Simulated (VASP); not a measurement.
# Osmium: pressure against volume, fitted and tested on a withheld row

System: Osmium, 2 Os in the cell, space group P6_3/mmc. From the study “Osmium: structure and properties in VASP”.

Method: PBEsol; plane waves and PAW (Os) (VASP 6.6.1). Settings shared by all rows: PAW datasets (Os), PAW release PBE 64, 11×11×6 k-mesh, ENCUT 400 eV, ISMEAR 1, SIGMA 0.2 eV. Spin-orbit coupling is left out, and with elements this heavy it would split and shift bands near the Fermi level. The k-sampling is coarse for a metal, so the Fermi level, pressures and the shape of the cell carry errors. Modes at Γ alone can't show that the crystal is stable at other wave vectors. All values are for a static lattice at zero temperature.

Each row is one run; the cell is scaled evenly and the fractional positions agree within 0.0002.

The table, with one value held back:

```csv
volume (Å³/atom),pressure (GPa)
13.075,31.83
13.353,19.94
13.631,9.37
13.91,-0.02
14.188,?
14.466,-15.78
14.744,-22.35
```

**Question.** Fit the rows given and predict the pressure at volume = 14.188 Å³/atom.

**Law.** The bulk modulus is B = −dP/d ln V, and it changes with volume, so the pressure is fitted as a parabola in u = ln(V/13.91). In symbols, P = c0 + c1 u + c2 u², with pressure in GPa.

**Fit.** Least squares on 6 rows gives c0 = -0.067158, c1 = -446.027 and c2 = 1104.18.

```csv
volume (Å³/atom),u,computed,fit,computed − fit
13.075,-0.061906,31.83,31.776,0.054
13.353,-0.040867,19.94,20.005,-0.065
13.631,-0.020261,9.37,9.423,-0.053
13.91,0,-0.02,-0.067,0.047
14.466,0.039193,-15.78,-15.852,0.072
14.744,0.058228,-22.35,-22.295,-0.055
```

At V = 13.91, where u = 0, the slope gives B = −dP/d ln V = 446 GPa. The fit crosses zero pressure at u = -1.5e-4, V = 13.91 Å³/atom.

Shape and fractional positions are held, so this modulus can lie above that of a cell free to relax.

**Prediction.** At volume = 14.188 Å³/atom, u = 0.019789, so the law predicts -8.461 GPa. The computed value is -8.37 GPa, 0.091 above the prediction (1.1 % of it). The row lies between fitted rows, so this is an interpolation. The miss is 1.6 times the rms residual of the fit, 0.058.

Measured cost of this study's runs, whether or not they are used above (VASP, SCF, PBEsol, Os, 2 atoms, k-mesh 11×11×6, cutoff 400 eV): 6 runs, 8 to 8.6 s each, on 2 MPI ranks of AMD EPYC 7R43 (Zen 3), shared host.

[Lines on the potential files, build, host, timing and source positions are cut from VASP's logs without a mark.]

[Logs are printed without paths, hosts, clocks, repeated set-up lines and the standing remarks that a program may print on its own settings, such as how far it seeks lower states.]

[Hosts, paths, dates, database ids (printed as entryN), source tags and the programs' standing remarks are cut or masked in the printed files.]

[A measured line is paired with the nearest computed mode of its activity, which favours agreement.]

[In band tables of VASP the shares of atoms and orbitals are scaled to a sum of 1 inside the atoms' spheres.]
